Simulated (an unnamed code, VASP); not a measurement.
# AlAs: VASP beside the unnamed code

Aim: how closely do two programs agree when they are given the same cell, functional and k mesh? The cell is taken from a series of runs on this material, whose earlier steps may have relaxed, scaled, displaced or heated it; both programs get it as it stands.

Main program and level: unnamed code; plane waves, with VASP 6.6.1 beside it; LDA.

### 1. Set-up

The structure is tetragonal, space group I-4m2 (No. 119). The conventional cell has a = 3.940 Å, b = 3.940 Å, c = 5.685 Å, α = 90.00°, β = 90.00°, γ = 90.00°. Al has 4 As at 2.43 Å nearest. Nearest to As lie 4 Al at 2.43 Å. Farther neighbours are not listed.

Structure file:

```xyz
2
Lattice="0.0000 2.7863 2.8426 2.7863 0.0000 2.8426 2.7863 2.7863 0.0000" Properties=species:S:1:pos:R:3 pbc="T T T"
Al    0.0000    0.0000    0.0000
As    4.1794    4.1794    4.2639
```

### 2. VASP: zone-centre phonons, LDA

Second derivatives magnify differences that forces hide, and they need a tight electronic threshold.

Lines of VASP's logs that name or quote its potential files are left out.

File INCAR:

```
SYSTEM = AlAs
PREC = Accurate
ENCUT = 500
EDIFF = 1E-08
NELM = 120
ISMEAR = 0
SIGMA = 0.01
LREAL = .FALSE.
ALGO = Normal
GGA = CA
NBANDS = 10
LORBIT = 11
LWAVE = .FALSE.
LCHARG = .FALSE.
ISIF = 2
IBRION = 8
LEPSILON = .TRUE.
LASPH = .TRUE.
GGA_COMPAT = .FALSE.
EFERMI = MIDGAP
KPAR = 2
```

File POSCAR:

```
AlAs
1.0
    0.0000000000      2.7862923465      2.8425705006
    2.7862923465      0.0000000000      2.8425705006
    2.7862923465      2.7862923465      0.0000000000
Al As
1 1
Direct
    0.0000000000      0.0000000000      0.0000000000
    0.7500000000      0.7500000000      0.7500000000
```

File KPOINTS:

```
Automatic mesh
0
Gamma
12 12 12
0 0 0
```

PAW data sets: Al and As (LDA family, release 64).

Run with:

```console
$ mpirun -np 2 vasp_std
```

Numbers of over 12 decimals in the logs are rounded to 6 here.

What it wrote:

```text
[banner, memory and clock lines left out]
running    2 mpi-ranks, on    1 nodes
 distrk:  each k-point on    1 cores,    2 groups
 distr:  one band on    1 cores,    1 groups

 POSCAR found type information on POSCAR AlAs
 POSCAR found :  2 types and       2 ions
 LDA part: xc-table for (Slater(with rela. corr.)+CA(PZ))
 , standard interpolation
 POSCAR, INCAR and KPOINTS ok, starting setup
 FFT: planning ... GRIDC
 FFT: planning ... GRID_SOFT
 FFT: planning ... GRID
 WAVECAR not read
 entering main loop
       N       E                     dE             d eps       ncg     rms          rms(c)
DAV:   1     0.124041351364E+02    0.12404E+02   -0.30009E+03  3308   0.585E+02
DAV:   2    -0.994804808495E+01   -0.22352E+02   -0.21328E+02  4320   0.897E+01
DAV:   3    -0.108306577288E+02   -0.88261E+00   -0.88120E+00  4106   0.185E+01
DAV:   4    -0.108365946599E+02   -0.59369E-02   -0.59365E-02  3830   0.178E+00
DAV:   5    -0.108366679852E+02   -0.73325E-04   -0.73325E-04  3924   0.192E-01    0.345E+00
DAV:   6    -0.105744406061E+02    0.26223E+00   -0.42463E-01  3532   0.254E+00    0.195E+00
DAV:   7    -0.105150367376E+02    0.59404E-01   -0.19735E-01  3888   0.182E+00    0.670E-01
DAV:   8    -0.105115344136E+02    0.35023E-02   -0.13700E-02  3498   0.579E-01    0.899E-02
DAV:   9    -0.105114972095E+02    0.37204E-04   -0.73190E-04  3636   0.149E-01    0.406E-02
DAV:  10    -0.105115075944E+02   -0.10385E-04   -0.36172E-05  3616   0.327E-02    0.114E-02
DAV:  11    -0.105115088728E+02   -0.12783E-05   -0.25440E-06  3956   0.955E-03    0.657E-03
DAV:  12    -0.105115085120E+02    0.36072E-06   -0.15752E-06  3504   0.512E-03    0.127E-03
DAV:  13    -0.105115085155E+02   -0.34605E-08   -0.42644E-08  3832   0.139E-03
   1 F= -.10511509E+02 E0= -.10511509E+02  d E =0.000000E+00
 Linear response reoptimize wavefunctions to high precision
DAV:   1    -0.105115085141E+02    0.14378E-08   -0.44462E-09  3524   0.314E-04
DAV:   2    -0.105115085141E+02    0.36948E-11   -0.76828E-11  1784   0.645E-05
 Linear response G [H, r] |phi>, progress :
  Direction:   1
       N       E                     dE             d eps       ncg     rms
RMM:   1    -0.424679667678E+02   -0.42468E+02    0.47660E+01  8396   0.442E+01
RMM:   2    -0.342695554298E+02    0.81984E+01   -0.35304E+00  5373   0.113E+01
RMM:   3    -0.342700941149E+02   -0.53869E-03   -0.70244E-02  5440   0.151E+00
RMM:   4    -0.342696333942E+02    0.46072E-03   -0.21619E-03  5801   0.232E-01
RMM:   5    -0.342695525700E+02    0.80824E-04   -0.13305E-04  5753   0.391E-02
RMM:   6    -0.342695445476E+02    0.80224E-05   -0.12918E-05  5988   0.761E-03
RMM:   7    -0.342695435980E+02    0.94963E-06   -0.18873E-06  5967   0.158E-03
RMM:   8    -0.342695434305E+02    0.16747E-06   -0.76021E-07  6005   0.433E-04
RMM:   9    -0.342695435012E+02   -0.70712E-07    0.17593E-07  4873   0.197E-04
RMM:  10    -0.342695434669E+02    0.34350E-07    0.34198E-06  3942   0.158E-04
RMM:  11    -0.342695434401E+02    0.26795E-07    0.45170E-06  3422   0.156E-04
RMM:  12    -0.342695433921E+02    0.48041E-07   -0.19492E-06  2965   0.155E-04
RMM:  13    -0.342695435055E+02   -0.11341E-06   -0.17817E-06  2426   0.155E-04
 Linear response G [H, r] |phi>, progress :
  Direction:   2
       N       E                     dE             d eps       ncg     rms
RMM:   1    -0.355392941929E+02   -0.35539E+02    0.83047E+01  8218   0.423E+01
RMM:   2    -0.301557033287E+02    0.53836E+01   -0.28131E+00  5344   0.102E+01
RMM:   3    -0.301615582133E+02   -0.58549E-02   -0.60289E-02  5463   0.137E+00
RMM:   4    -0.301611452624E+02    0.41295E-03   -0.19167E-03  5811   0.214E-01
RMM:   5    -0.301610761201E+02    0.69142E-04   -0.11963E-04  5783   0.367E-02
RMM:   6    -0.301610690273E+02    0.70928E-05   -0.11447E-05  5989   0.725E-03
RMM:   7    -0.301610682328E+02    0.79447E-06   -0.18126E-06  5996   0.153E-03
RMM:   8    -0.301610681119E+02    0.12095E-06   -0.23873E-07  5952   0.433E-04
RMM:   9    -0.301610681037E+02    0.81914E-08   -0.30320E-06  4846   0.204E-04
RMM:  10    -0.301610681110E+02   -0.73538E-08   -0.62857E-06  3960   0.166E-04
RMM:  11    -0.301610680948E+02    0.16238E-07   -0.72127E-06  3389   0.164E-04
RMM:  12    -0.301610680836E+02    0.11174E-07   -0.37336E-06  2894   0.163E-04
RMM:  13    -0.301610680930E+02   -0.93860E-08   -0.87975E-07  2356   0.162E-04
 Linear response G [H, r] |phi>, progress :
  Direction:   3
       N       E                     dE             d eps       ncg     rms
RMM:   1    -0.388896574598E+02   -0.38890E+02    0.63666E+01  8172   0.430E+01
RMM:   2    -0.322024817899E+02    0.66872E+01   -0.30913E+00  5322   0.107E+01
RMM:   3    -0.322106208793E+02   -0.81391E-02   -0.58555E-02  5413   0.144E+00
RMM:   4    -0.322108992095E+02   -0.27833E-03   -0.11609E-03  5715   0.223E-01
RMM:   5    -0.322109048970E+02   -0.56875E-05   -0.45188E-05  5694   0.379E-02
RMM:   6    -0.322109045527E+02    0.34435E-06   -0.24656E-06  5932   0.746E-03
[...]
RMM:   5    -0.951454610845E+00   -0.27817E-07   -0.80257E-08  5583   0.171E-03
RMM:   6    -0.951454612331E+00   -0.14861E-08   -0.98341E-10  5580   0.314E-04
 change of polarisation eV/A/(eV/A) component  2 :     0.734     1.903    -0.490
 dielectric tensor                  component  2 :     3.010     8.802    -2.011
[...]
dielectric tensor                  component  2 :     1.798     9.402     0.143
 Linear response to external field, progress :
  Direction:   3
       N       E                     dE             d eps       ncg     rms          rms(c)
RMM:   1    -0.110974500255E+01   -0.11097E+01   -0.47233E+00 12718   0.318E+00
RMM:   2    -0.113124698429E+01   -0.21502E-01   -0.12062E-02  9144   0.570E-01    0.146E+00
RMM:   3    -0.107571199191E+01    0.55535E-01   -0.37175E-02  9096   0.839E-01    0.800E-01
RMM:   4    -0.110432088718E+01   -0.28609E-01   -0.36129E-02  9143   0.867E-01    0.144E-01
RMM:   5    -0.111617190985E+01   -0.11851E-01   -0.10336E-03  9270   0.193E-01    0.186E-02
RMM:   6    -0.111670339324E+01   -0.53148E-03   -0.28364E-05  9554   0.307E-02    0.110E-02
RMM:   7    -0.111705085627E+01   -0.34746E-03   -0.17243E-06  9462   0.830E-03    0.774E-04
RMM:   8    -0.111704886226E+01    0.19940E-05   -0.30200E-08  9985   0.963E-04    0.415E-04
RMM:   9    -0.111705104873E+01   -0.21865E-05   -0.18963E-08  9747   0.309E-04    0.346E-05
RMM:  10    -0.111705161103E+01   -0.56230E-06   -0.35940E-08  7453   0.498E-05    0.111E-05
RMM:  11    -0.111705133155E+01    0.27948E-06   -0.51474E-08  5517   0.422E-05    0.228E-06
 change of polarisation eV/A/(eV/A) component  3 :     0.748     0.187     2.076
 dielectric tensor                  component  3 :     3.067     0.768     9.513
 Linear response DOF=           4
 Linear response progress:
  Degree of freedom:   1/  4
       N       E                     dE             d eps       ncg     rms          rms(c)
RMM:   1    -0.709970190098E-02   -0.70997E-02   -0.26422E-05 22721   0.540E-01
RMM:   2    -0.592005806145E-02    0.11796E-02   -0.48628E-04 14726   0.134E-01    0.498E-02
RMM:   3    -0.586018923505E-02    0.59869E-04   -0.17022E-05 15799   0.245E-02    0.302E-02
RMM:   4    -0.582939163229E-02    0.30798E-04   -0.10603E-05 15468   0.206E-02    0.223E-03
RMM:   5    -0.582177253635E-02    0.76191E-05   -0.34326E-07 16332   0.292E-03    0.667E-04
RMM:   6    -0.581903257507E-02    0.27400E-05   -0.22729E-08 16275   0.840E-04    0.221E-04
RMM:   7    -0.581863802277E-02    0.39455E-06   -0.89831E-09 16455   0.217E-04    0.417E-05
RMM:   8    -0.581861031339E-02    0.27709E-07   -0.41287E-09 16610   0.373E-05    0.169E-05
RMM:   9    -0.581861540095E-02   -0.50876E-08   -0.36538E-09 16781   0.156E-05    0.243E-06
 first order change of Fermi-energy  -0.43543E-05
 force on displaced ion       1 direction 1 :  -9.670  -0.000  -0.000
 Born effective charge ion    1 direction 1 :   2.086   0.000   0.000
 Linear response progress:
  Degree of freedom:   2/  4
       N       E                     dE             d eps       ncg     rms          rms(c)
RMM:   1    -0.709540596433E-02   -0.70954E-02    0.12655E-03 12988   0.546E-01
RMM:   2    -0.600220841711E-02    0.10932E-02   -0.46865E-04  8704   0.132E-01    0.504E-02
RMM:   3    -0.594861138802E-02    0.53597E-04   -0.14009E-05  9240   0.250E-02    0.305E-02
RMM:   4    -0.592656038242E-02    0.22051E-04   -0.10200E-05  9046   0.208E-02    0.249E-03
RMM:   5    -0.591887211244E-02    0.76883E-05   -0.32421E-07  9498   0.316E-03    0.649E-04
RMM:   6    -0.591632260839E-02    0.25495E-05   -0.24796E-08  9487   0.831E-04    0.234E-04
RMM:   7    -0.591586579823E-02    0.45681E-06   -0.13449E-09  9572   0.235E-04    0.450E-05
RMM:   8    -0.591581139863E-02    0.54400E-07    0.16333E-10  9647   0.444E-05    0.174E-05
RMM:   9    -0.591582314714E-02   -0.11749E-07    0.14167E-10  9753   0.170E-05    0.248E-06
RMM:  10    -0.591581793070E-02    0.52164E-08    0.47350E-10  9688   0.537E-06    0.666E-07
 first order change of Fermi-energy   0.13842E+01
 force on displaced ion       1 direction 3 :  -0.000  -0.000  -9.812
 Born effective charge ion    1 direction 3 :   0.000   0.000   2.175
 Linear response progress:
  Degree of freedom:   3/  4
       N       E                     dE             d eps       ncg     rms          rms(c)
RMM:   1    -0.460491506868E-01   -0.46049E-01    0.83761E-02 22057   0.118E+00
RMM:   2    -0.461038060958E-01   -0.54655E-04   -0.89603E-04 15206   0.200E-01    0.883E-02
RMM:   3    -0.462537768278E-01   -0.14997E-03   -0.74431E-05 15715   0.440E-02    0.499E-02
RMM:   4    -0.466296342168E-01   -0.37586E-03   -0.62750E-05 15471   0.391E-02    0.642E-03
RMM:   5    -0.466235920905E-01    0.60421E-05   -0.18473E-06 16170   0.770E-03    0.219E-03
RMM:   6    -0.466187512088E-01    0.48409E-05   -0.34788E-08 16662   0.110E-03    0.129E-03
RMM:   7    -0.466157959957E-01    0.29552E-05   -0.67681E-09 16532   0.356E-04    0.193E-04
RMM:   8    -0.466156137533E-01    0.18224E-06   -0.31164E-09 16952   0.811E-05    0.182E-05
RMM:   9    -0.466156502117E-01   -0.36458E-07   -0.25642E-09 17047   0.221E-05    0.294E-06
RMM:  10    -0.466156588200E-01   -0.86084E-08   -0.19064E-09 17426   0.931E-06    0.210E-06
 first order change of Fermi-energy   0.38007E-04
 force on displaced ion       2 direction 1 :  -9.672  -0.000   0.000
 Born effective charge ion    2 direction 1 :  -2.093   0.000   0.000
 Linear response progress:
  Degree of freedom:   4/  4
       N       E                     dE             d eps       ncg     rms          rms(c)
RMM:   1    -0.461241852164E-01   -0.46124E-01    0.85878E-02 12771   0.118E+00
RMM:   2    -0.462266418741E-01   -0.10246E-03   -0.90084E-04  8965   0.200E-01    0.903E-02
RMM:   3    -0.463798172945E-01   -0.15318E-03   -0.81086E-05  9185   0.454E-02    0.508E-02
RMM:   4    -0.467652681021E-01   -0.38545E-03   -0.68847E-05  9025   0.403E-02    0.666E-03
RMM:   5    -0.467591885325E-01    0.60796E-05   -0.20690E-06  9410   0.817E-03    0.227E-03
RMM:   6    -0.467542760339E-01    0.49125E-05   -0.31727E-08  9682   0.115E-03    0.133E-03
RMM:   7    -0.467513643703E-01    0.29117E-05   -0.37272E-09  9608   0.365E-04    0.197E-04
RMM:   8    -0.467512377542E-01    0.12662E-06   -0.20823E-10  9854   0.819E-05    0.169E-05
RMM:   9    -0.467512487889E-01   -0.11035E-07    0.16928E-10  9893   0.235E-05    0.314E-06
RMM:  10    -0.467512587933E-01   -0.10004E-07    0.27841E-10 10134   0.936E-06    0.240E-06
RMM:  11    -0.467512591142E-01   -0.32090E-09    0.10840E-09  8765   0.705E-06    0.508E-07
 first order change of Fermi-energy  -0.13836E+01
 force on displaced ion       2 direction 3 :   0.000   0.000  -9.812
 Born effective charge ion    2 direction 3 :   0.000   0.000  -2.180
 Born effective charges drift removed
 Linear response finished
```

Parts of OUTCAR (step 2):

```text
ion  position               nearest neighbor table
   1  0.000  0.000  0.000-   2 2.43   2 2.43   2 2.43   2 2.43
   2  0.750  0.750  0.750-   1 2.43   1 2.43   1 2.43   1 2.43

  LATTYP: Found a body centered tetragonal cell.
 ALAT       =     3.9404124252
 C/A-ratio  =     1.4427781632

 Subroutine GETGRP returns: Found  8 space group operations
 (whereof  8 operations were pure point group operations)

The static configuration has the point symmetry D_2d.

 Found    163 irreducible k-points:

   k-points           NKPTS =    163   k-points in BZ     NKDIM =    163   number of bands    NBANDS=     10

   dimension x,y,z NGX =    30 NGY =   30 NGZ =   30
   dimension x,y,z NGXF=    60 NGYF=   60 NGZF=   60

   ENCUT  =  500.0 eV  36.75 Ry    6.06 a.u.   7.26  7.26  7.18*2*pi/ulx,y,z

   NELECT =       8.0000    total number of electrons

 k-points in reciprocal lattice and weights: Automatic mesh
   0.00000000  0.00000000  0.00000000       0.001
   0.08333333 -0.00000000  0.00000000       0.005
   0.16666667  0.00000000  0.00000000       0.005
   0.25000000 -0.00000000  0.00000000       0.005
   0.33333333  0.00000000  0.00000000       0.005
   0.41666667 -0.00000000  0.00000000       0.005
   0.50000000 -0.00000000  0.00000000       0.002
   0.08333333  0.08333333  0.00000000       0.001
   0.16666667  0.08333333  0.00000000       0.005
[...]
-0.33333333  0.16666667  0.50000000       0.002
  -0.25000000  0.25000000  0.50000000       0.001

 average (electrostatic) potential at core
       1 -74.1043       2 -52.7608

  Total        0.4217248      0.4217248      0.1060965      0.0000000      0.0000000      0.0000000
  in kB       15.3089387     15.3089387      3.8513864      0.0000000      0.0000000      0.0000000
  external PRESSURE =      11.4897546 kB  Pullay stress =       0.0000000 kB

  energy-cutoff  :      500.00
  volume of cell :       44.14
      direct lattice vectors                 reciprocal lattice vectors
     0.000000000  2.786292346  2.842570501    -0.179449942  0.179449942  0.175897133
     2.786292346  0.000000000  2.842570501     0.179449942 -0.179449942  0.175897133
     2.786292346  2.786292346  0.000000000     0.179449942  0.179449942 -0.175897133

 POSITION                                       TOTAL-FORCE (eV/Angst)
 -----------------------------------------------------------------------------------
      0.00000      0.00000      0.00000        -0.000000     -0.000000     -0.000000
      4.17944      4.17944      4.26386         0.000000      0.000000      0.000000
 -----------------------------------------------------------------------------------
    total drift:                               -0.000000     -0.000000     -0.000000

 MACROSCOPIC STATIC DIELECTRIC TENSOR (including local field effects in DFT)
 ------------------------------------------------------
           9.401703    -0.000000     0.000000
           0.000000     9.401703     0.000000
           0.000000    -0.000000     9.512988
 ------------------------------------------------------

 PIEZOELECTRIC TENSOR (including local field effects)  for field in x, y, z        (C/m^2)
          XX          YY          ZZ          XY          YZ          ZX
  --------------------------------------------------------------------------------
  x     0.00000     0.00000     0.00000     0.00000     0.65955     0.00000
  y     0.00000    -0.00000     0.00000     0.00000     0.00000     0.65955
  z     0.00000     0.00000     0.00000     0.64798     0.00000     0.00000

 BORN EFFECTIVE CHARGES (including local field effects) (in |e|, cummulative output)
 ---------------------------------------------------------------------------------
 ion    1
    1     2.09059     0.00000     0.00000
    2     0.00000     2.09059     0.00000
    3     0.00000     0.00000     2.17764
 ion    2
    1    -2.09059     0.00000     0.00000
    2     0.00000    -2.09059     0.00000
    3     0.00000     0.00000    -2.17764

 Eigenvectors and eigenvalues of the dynamical matrix
 ----------------------------------------------------

   1 f  =   10.994904 THz    69.083019 2PiTHz  366.750518 cm-1    45.471248 meV
             X         Y         Z           dx          dy          dz
      0.000000  0.000000  0.000000     0.000000    0.000000    0.857453
      4.179439  4.179439  4.263856    -0.000000    0.000000   -0.514562

   2 f  =   10.915386 THz    68.583394 2PiTHz  364.098089 cm-1    45.142389 meV
             X         Y         Z           dx          dy          dz
      0.000000  0.000000  0.000000     0.520687    0.681228   -0.000000
      4.179439  4.179439  4.263856    -0.312498   -0.408850    0.000000

   3 f  =   10.915386 THz    68.583394 2PiTHz  364.098089 cm-1    45.142389 meV
             X         Y         Z           dx          dy          dz
      0.000000  0.000000  0.000000     0.681228   -0.520687    0.000000
      4.179439  4.179439  4.263856    -0.408850    0.312498    0.000000

   4 f/i=    0.000039 THz     0.000247 2PiTHz    0.001311 cm-1     0.000162 meV
             X         Y         Z           dx          dy          dz
      0.000000  0.000000  0.000000    -0.000000    0.000000    0.514562
      4.179439  4.179439  4.263856    -0.000000    0.000000    0.857453

   5 f/i=    0.000516 THz     0.003245 2PiTHz    0.017227 cm-1     0.002136 meV
             X         Y         Z           dx          dy          dz
      0.000000  0.000000  0.000000     0.493758   -0.144970    0.000000
      4.179439  4.179439  4.263856     0.822703   -0.241550    0.000000

   6 f/i=    0.000516 THz     0.003245 2PiTHz    0.017227 cm-1     0.002136 meV
             X         Y         Z           dx          dy          dz
      0.000000  0.000000  0.000000     0.144970    0.493758   -0.000000
      4.179439  4.179439  4.263856     0.241550    0.822703   -0.000000

 MACROSCOPIC STATIC DIELECTRIC TENSOR IONIC CONTRIBUTION
 ------------------------------------------------------
           1.852808    -0.000000    -0.000000
          -0.000000     1.852808    -0.000000
          -0.000000    -0.000000     1.981439
 ------------------------------------------------------

 ELASTIC MODULI CONTR FROM IONIC RELAXATION (kBar)
 Direction    XX          YY          ZZ          XY          YZ          ZX
 --------------------------------------------------------------------------------
 XX           0.0000      0.0000      0.0000      0.0000      0.0000      0.0000
 YY           0.0000      0.0000      0.0000      0.0000      0.0000      0.0000
 ZZ           0.0000      0.0000      0.0000      0.0000      0.0000      0.0000
 XY           0.0000      0.0000      0.0000   -264.7100      0.0000      0.0000
 YZ           0.0000      0.0000      0.0000      0.0000   -276.5373      0.0000
 ZX           0.0000      0.0000      0.0000      0.0000      0.0000   -261.8562
 --------------------------------------------------------------------------------

 PIEZOELECTRIC TENSOR IONIC CONTR  for field in x, y, z        (C/m^2)
          XX          YY          ZZ          XY          YZ          ZX
  --------------------------------------------------------------------------------
  x     0.00000     0.00000     0.00000     0.00000    -0.67354     0.00000
  y     0.00000     0.00000     0.00000     0.00000     0.00000    -0.65542
  z     0.00000     0.00000     0.00000    -0.68147     0.00000     0.00000
```

The dielectric response converges more slowly with the mesh than energies do, so tensor and charges may still move on a finer one.

(Continued in part 2 of 2.)

[Lines on the potential files, build, host, timing and source positions are cut from VASP's logs without a mark.]

[Logs are printed without paths, hosts, clocks, repeated set-up lines and the standing remarks that a program may print on its own settings, such as how far it seeks lower states.]

[Hosts, paths, dates, database ids (printed as entryN), source tags and the programs' standing remarks are cut or masked in the printed files.]

[VASP runs that did not converge can be left out without a line of their own.]
